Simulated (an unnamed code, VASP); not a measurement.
# TaSe2: VASP beside the unnamed code

Aim: how closely do two programs agree when they are given the same cell, functional and k mesh? Of the first pair: The structure shown is the start of the unnamed-code relaxation below; VASP solves that cell, so the two are compared at the walk's first step.

Calculated with the unnamed code; plane waves, with VASP 6.6.1 beside it; PBE.

### Step 1. Set-up

The cell holds 3 atoms: 1 Ta and 2 Se. Its edges and angles: a = 3.486 Å, b = 3.486 Å, c = 30.173 Å, α = 90.0°, β = 90.0°, γ = 120.0°. Vacuum lies along c. The height across the vacuum is the one that the program set for its solve, not the one typed.

### Step 2. The unnamed code: relaxation, PBE

The unnamed code runs on its default PAW (the set named soft_2) files.

The two programs are compared at the cell with which this relaxation starts, whose forces are those of its first step.

The input, input.yaml:

```yaml
crystal:
  lattice:
    - [3.4856145, 0.0, 0.0]
    - [-1.74280725, 3.01863071, 0.0]
    - [0.0, 0.0, 19.067]
  atoms:
    - { symbol: Ta, position: [0.33333333, 0.66666667, 0.5] }
    - { symbol: Se, position: [0.0, 0.0, 0.58355804] }
    - { symbol: Se, position: [0.66666667, 0.33333333, 0.41644196] }
  periodic: [true, true, false]
kpoints:
  mp_grid: { grid: [9, 9, 1] }
scf:
  occupations: { method: fermi_dirac, width: 0.05 }
hamiltonian:
  xc: pbe
  pseudopotentials: { kind: paw }
output:
  forces: true
  stress: true
relax:
  f_tol: 0.02
  max_steps: 50
  cell: {}
```

Run with:

```console
dft run input.yaml --threads 4 --pin off --max-ram 8192MiB --backend cpu --events-out ev --progress --plain --runs-dir out
```

Numbers of over 12 decimals in the logs are rounded to 6 here.

What it wrote:

```text
Warning: crystal.periodic: the lattice vector that does not repeat stood 0.000° off the slab's normal, 19.067 Å along it as the deck builds it. The run solves the slab on a vector along the normal, 30.173 Å long, with every atom where it was (on the deck's vector they left 15.88 Å outside them, and the widest stretch free of ions among them is 1.59 Å). A fractional position that the run reports is one of the run's ce [...]
crystal.periodic: the lattice vector that does not repeat stood 0.000° off the slab's normal, 19.067 Å along it as the deck builds it. The run solves the slab on a vector along the normal, 30.173 Å long, with every atom where it was (on the deck's vector they left 15.88 Å outside them, and the widest stretch free of ions among them is 1.59 Å). A fractional position that the run reports is one of the run's cell, which [...]
Engine: dft, x86_64-unknown-linux-gnu
Pseudopotentials: kind: paw
Pseudopotential: Ta, paw, valence charge 13, recommended cutoff 420 eV (normal), Ta.paw
Pseudopotential: Se, paw, valence charge 16, recommended cutoff 420 eV (normal), Se.paw
Functional definition: PBE
  parameter kappa = 0.804
  parameter beta = 0.066725
  exchange = pbe_x(kappa = kappa, mu = beta*pi^2/3)
  correlation = pbe_c(beta = beta)
Crystal: 3 atoms, lattice volume = 317.472 Å³
Basis set: ecut = 420 eV, 6191 PW (Γ), exchange–correlation on 48×48×432 points (8 copies of the dense FFT grid, shifted against one another)
Bands: 27, of which v1, the nominal top of the filled ones, is band 23 counted from 1 (22 counted from 0)
Symmetry: 12 space group operations
Space group: P-3m1 (ITA 164), of the structure as read, at distance tolerance 6.8e-5 Å
k-points: 12 of 81
Non-local potential: Ta, projectors of the file, l = 0: 3, l = 1: 2, l = 2: 2, l = 3: 1
Non-local potential: Se, projectors of the file, l = 0: 2, l = 1: 2, l = 2: 3, l = 3: 1
PAW form: soft (Blöchl's): semilocal exchange-correlation on the pseudo side does not see the compensation charge
PAW one-centre angular grid: Ta, 590 points (default); XC on 64 Gauss nodes
PAW one-centre angular grid: Se, 590 points (default); XC on 64 Gauss nodes
Initial density: superposition of atomic densities (neutral atoms: chi_scale 0, normalization atom), corrected by the library's trained network
Initial wavefunctions: pseudopotential atomic-orbital guess
Functional: x = pbe(κ = 0.804, μ = 0.219515), c = pbe(β = 0.066725)
SCF iter   1: F=—  HF=-20872.719482 eV  |F-HF|=—  |Δ(HF+E_count)|=         —  Δρ=8.55e-4  dr2=3.08e-3  ethr=1.77e-3  ⟨swp⟩=12.0  Hψ=1980  notcnv=0
preconditioner: auto → LDOS  [insulator: Δε(μ)=0.151 eV  Ē_g=8.384 eV  σ=0.050 eV  W_gap=0.55  n_scr=18 (ndim 8)  ℏωp=8.6 eV  f_vac=0.771  D(μ)=2.36/eV (n_scr^D=10)  ε∞_Penn≈2.1  β→1.0]
SCF iter   2: F=—  HF=-20872.718242 eV  |F-HF|=—  |Δ(HF+E_count)|=   1.24e-3  Δρ=2.55e-4  dr2=2.18e-4  ethr=6.84e-6  ⟨swp⟩=4.2  Hψ=1003  notcnv=0
[...]
preconditioner: auto → LDOS  [metal: Δε(μ)=0.080 eV  Ē_g=7.968 eV  σ=0.050 eV  W_gap=0.38  n_scr=18 (ndim 8)  ℏωp=8.6 eV  f_vac=0.760  D(μ)=2.54/eV (n_scr^D=10)  β→1.0]
SCF iter   2: F=—  HF=-20872.665821 eV  |F-HF|=—  |Δ(HF+E_count)|=   2.31e-2  Δρ=1.80e-3  dr2=1.06e-2  ethr=4.12e-4  ⟨swp⟩=3.2  Hψ=540  notcnv=0
SCF iter   3: F=—  HF=-20872.665357 eV  |F-HF|=—  |Δ(HF+E_count)|=   4.64e-4  Δρ=5.23e-4  dr2=3.32e-3  ethr=2.35e-5  ⟨swp⟩=4.3  Hψ=852  notcnv=0
SCF iter   4: F=—  HF=-20872.665061 eV  |F-HF|=—  |Δ(HF+E_count)|=   2.96e-4  Δρ=2.80e-4  dr2=6.15e-4  ethr=7.37e-6  ⟨swp⟩=3.2  Hψ=665  notcnv=0
SCF iter   5: F=—  HF=-20872.664971 eV  |F-HF|=—  |Δ(HF+E_count)|=   9.06e-5  Δρ=6.07e-5  dr2=2.14e-5  ethr=1.37e-6  ⟨swp⟩=2.4  Hψ=464  notcnv=0
SCF iter   6: F=—  HF=-20872.665051 eV  |F-HF|=—  |Δ(HF+E_count)|=   8.07e-5  Δρ=2.33e-5  dr2=3.26e-6  ethr=4.77e-8  ⟨swp⟩=4.0  Hψ=747  notcnv=0
SCF iter   7: F=-20872.665051 eV  HF=-20872.665051 eV  |F-HF|=8.65e-8  |Δ(HF+E_count)|=   9.29e-8  Δρ=3.11e-6  dr2=3.33e-8  ethr=6.67e-10  ⟨swp⟩=5.8  Hψ=1665  notcnv=0
SCF 2 converged in 7 iterations: F = -20872.665051 eV  dr2 = 3.33e-8
relax step   2: F+E_penalty+E_count = -20872.66505148 eV  Δ(F+E_penalty+E_count) = +5.333e-2 eV  max|allowed force component| = 1.153e0 eV/Å  Δτ_max = 0.1657 Å  P = -2.378 N/m  Ω = 316.937 Å³  energy of the carried Pulay correction = +1.877e-5 eV  fix = [c, alpha, beta]  (7 SCF iters, dr2 threshold 3.00e-7 eV, rejected (line search))
[...]
relax step   3: F+E_penalty+E_count = -20872.78176544 eV  Δ(F+E_penalty+E_count) = -6.338e-2 eV  max|allowed force component| = 9.823e-2 eV/Å  Δτ_max = 0.0691 Å  P = -0.109 N/m  Ω = 319.627 Å³  energy of the carried Pulay correction = -7.539e-5 eV  fix = [c, alpha, beta]  reactions: c +0.000 N/m  (9 SCF iters, accepted)
[...]
relax step   4: F+E_penalty+E_count = -20872.78258410 eV  Δ(F+E_penalty+E_count) = -8.187e-4 eV  max|allowed force component| = 7.497e-3 eV/Å  Δτ_max = 0.0086 Å  P = +0.010 N/m  Ω = 320.334 Å³  energy of the carried Pulay correction = -1.000e-4 eV  fix = [c, alpha, beta]  reactions: c +0.000 N/m  (3 SCF iters, dr2 threshold 3.00e-7 eV, accepted)
[...]
relax step   5: F+E_penalty+E_count = -20872.78267295 eV  Δ(F+E_penalty+E_count) = -8.885e-5 eV  max|allowed force component| = 7.358e-3 eV/Å  Δτ_max = 0.0000 Å  P = +0.011 N/m  Ω = 320.334 Å³  fix = [c, alpha, beta]  reactions: c +0.000 N/m  stress off target by 1.12e-2 N/m on what of the cell is left free  SCF on the basis re-selected at this cell (its energy is not comparable with the rows above)  (7 SCF iters)
basis re-selected at this cell: Δ(F+E_penalty+E_count) = -8.885e-5 eV, ΔP = +0.001 N/m vs the last step (what re-selecting the basis moved, of the pressure what is left beyond the Pulay correction that the steps carried, after the strain that the cell walked since its last selection, with what the two solves' SCF thresholds leave and, on support functions, any second-order correction that the steps lacked; it is no m [...]
SCF converged after 7 iterations
Free energy (F): -20872.782673 eV
Harris-Foulkes:  -20872.782673 eV  (|F-HF|=3.04e-9)
Internal energy: -20872.763447 eV  (E = F + TS)
E sigma→0 (E₀):  -20872.773060 eV
Entropy (-TS):   -0.019226 eV (-6.409 meV/atom)
Fermi energy:    -4.717369 eV
--- Per-component energies (eV) ---
  E_band       = -1611.893692
  E_kinetic    = 601.985888
  E_local      = -106243.813805  (includes V_loc(G=0)·N_el)
  E_nonlocal   = -1177.563346
  E_hartree    = 52641.286892
  E_xc         = -426.878176
  E_vxc        = -400.360835  (∫ρ·V_xc dr)
  E_paw        = -12218.888320  (= ΣΔE_a)
  E_vpaw       = 325.285846  (= ΣTr[D̂ρ^β])
  E_aug_tail   = -0.001023  (compensation charges beyond the density's cutoff)
  E_ewald      = 45951.108444
  E_smearing   = -0.019226  (= −TS)
  E_closure    = -0.000000  (closes the sum)
  Σ components = -20872.782673   (vs F -20872.782673, Δ=0.00e0)
--- Forces (eV/Å), atoms counted from 1 ---
  atom   1  Ta     0.00000000     0.00000000     0.00000000
  atom   2  Se     0.00000000    -0.00000000    -0.00735813
  atom   3  Se     0.00000000     0.00000000     0.00735813
  max |Σ_I F_I| component: 5.78e-19 eV/Å
--- 2D stress c σ (N/m, compression-positive) ---
        0.011244       0.000000       0.000000
        0.000000       0.011244       0.000000
        0.000000       0.000000       0.000000
  P = ½ c Tr σ = 0.0112 N/m
--- Relaxed structure (4 steps of the walk, 3 accepted, 1 SCFs on fresh bases) ---
  F+E_penalty+E_count = -20872.78267295 eV   max|allowed force component| = 7.358e-3 eV/Å   (the final SCF, on the basis selected at the relaxed cell)
  cell:  # Å, volume = 320.3344 Å³
    - [3.501294, 0.0, 0.0]
    - [-1.750647, 3.032210, 0.0]
    - [0.0, 0.0, 30.17280459472]
  atoms:
    - { symbol: Ta, position: [0.333333, 0.666667, 0.315963] }
    - { symbol: Se, position: [0, 0, 0.370771] }
    - { symbol: Se, position: [0.666667, 0.333333, 0.261156] }
```

The job ended after 17 s (4 threads of AMD EPYC 7R43 (Zen 3), shared host; peak memory 0.71 GiB).

Reading the cycles: dr2 is the Hartree energy of the density residual (eV), the measure of convergence; HF is the Harris–Foulkes estimate of the energy, which meets the free energy F at convergence.

### Step 3. VASP: single point, PBE, start cell, pair 1

The same cell, functional, mesh and smearing now go to VASP, with its own data sets.

Lines of VASP's logs that name or quote its potential files are left out.

The input, INCAR:

```
SYSTEM = TaSe2
PREC = Accurate
ENCUT = 400
EDIFF = 1E-06
NELM = 120
ISMEAR = -1
SIGMA = 0.05
LREAL = .FALSE.
ALGO = Normal
GGA = PE
NBANDS = 17
LASPH = .TRUE.
LORBIT = 11
LWAVE = .FALSE.
LCHARG = .FALSE.
ISIF = 2
LDIPOL = .TRUE.
IDIPOL = 3
DIPOL = 0.5 0.5 0.316
LVHAR = .TRUE.
GGA_COMPAT = .FALSE.
NELMDL = -8
```

The input, POSCAR:

```
TaSe2
1.0
    3.4856150000      0.0000000000      0.0000000000
   -1.7428070000      3.0186310000      0.0000000000
    0.0000000000      0.0000000000     30.1728050000
Ta Se
1 2
Direct
    0.3333331273      0.6666664458      0.3159633319
    0.9999997940      0.9999997791      0.3687658804
    0.6666664606      0.3333331125      0.2631607834
```

The input, KPOINTS:

```
Automatic mesh
0
Gamma
9 9 1
0 0 0
```

Potentials, in the order of the species: Ta_pv and Se (PBE family, release 64).

Run with:

```console
mpirun -np 1 vasp_std
```

What it wrote:

```text
[banner, memory and clock lines left out]
running    1 mpi-ranks, on    1 nodes
 distrk:  each k-point on    1 cores,    1 groups
 distr:  one band on    1 cores,    1 groups

 POSCAR found type information on POSCAR TaSe
 POSCAR found :  2 types and       3 ions
 LDA part: xc-table for (Slater+PW92), standard interpolation
 POSCAR, INCAR and KPOINTS ok, starting setup
 FFT: planning ... GRIDC
 FFT: planning ... GRID_SOFT
 FFT: planning ... GRID
 WAVECAR not read
 entering main loop
       N       E                     dE             d eps       ncg     rms          rms(c)
DAV:   1     0.119621091301E+03    0.11962E+03   -0.87215E+03   520   0.771E+02
DAV:   2    -0.856882749713E+01   -0.12819E+03   -0.12541E+03   549   0.172E+02
DAV:   3    -0.221196844787E+02   -0.13551E+02   -0.13418E+02   581   0.564E+01
DAV:   4    -0.222909063870E+02   -0.17122E+00   -0.17080E+00   558   0.768E+00
DAV:   5    -0.222941181644E+02   -0.32118E-02   -0.32082E-02   597   0.941E-01
DAV:   6    -0.222941938893E+02   -0.75725E-04   -0.75703E-04   559   0.134E-01
DAV:   7    -0.222941969295E+02   -0.30402E-05   -0.30400E-05   583   0.240E-02
DAV:   8    -0.222941970815E+02   -0.15193E-06   -0.15184E-06   582   0.474E-03    0.157E+01
DAV:   9    -0.212519909140E+02    0.10422E+01   -0.52191E+00   477   0.134E+01    0.727E+00
DAV:  10    -0.211448460220E+02    0.10714E+00   -0.10543E+00   513   0.516E+00    0.255E+00
DAV:  11    -0.211125539520E+02    0.32292E-01   -0.18616E-01   539   0.259E+00    0.414E-01
DAV:  12    -0.211102306879E+02    0.23233E-02   -0.88092E-03   582   0.621E-01    0.179E-01
DAV:  13    -0.211092482679E+02    0.98242E-03   -0.25448E-03   603   0.316E-01    0.747E-02
DAV:  14    -0.211090396137E+02    0.20865E-03   -0.40444E-04   590   0.121E-01    0.570E-02
[...]
DAV:  18    -0.211093204519E+02   -0.53224E-04   -0.59704E-06   575   0.100E-02    0.359E-03
DAV:  19    -0.211094231485E+02   -0.10270E-03   -0.67473E-06   512   0.822E-03    0.389E-03
DAV:  20    -0.211094539639E+02   -0.30815E-04   -0.13128E-06   490   0.482E-03    0.119E-03
DAV:  21    -0.211094732508E+02   -0.19287E-04   -0.13413E-06   405   0.404E-03    0.153E-03
DAV:  22    -0.211094813755E+02   -0.81246E-05   -0.18122E-07   410   0.130E-03    0.931E-04
DAV:  23    -0.211094883156E+02   -0.69401E-05   -0.34458E-07   386   0.128E-03    0.549E-04
DAV:  24    -0.211094911507E+02   -0.28351E-05   -0.72939E-08   427   0.798E-04    0.188E-04
DAV:  25    -0.211094921198E+02   -0.96913E-06   -0.12214E-08   420   0.344E-04
   1 F= -.21109492E+02 E0= -.21099688E+02  d E =-.196077E-01
```

(Continued in part 2 of 2.)

[Lines on the potential files, build, host, timing and source positions are cut from VASP's logs without a mark.]

[Logs are printed without paths, hosts, clocks, repeated set-up lines and the standing remarks that a program may print on its own settings, such as how far it seeks lower states.]

[Hosts, paths, dates, database ids (printed as entryN), source tags and the programs' standing remarks are cut or masked in the printed files.]

[VASP runs that did not converge can be left out without a line of their own.]
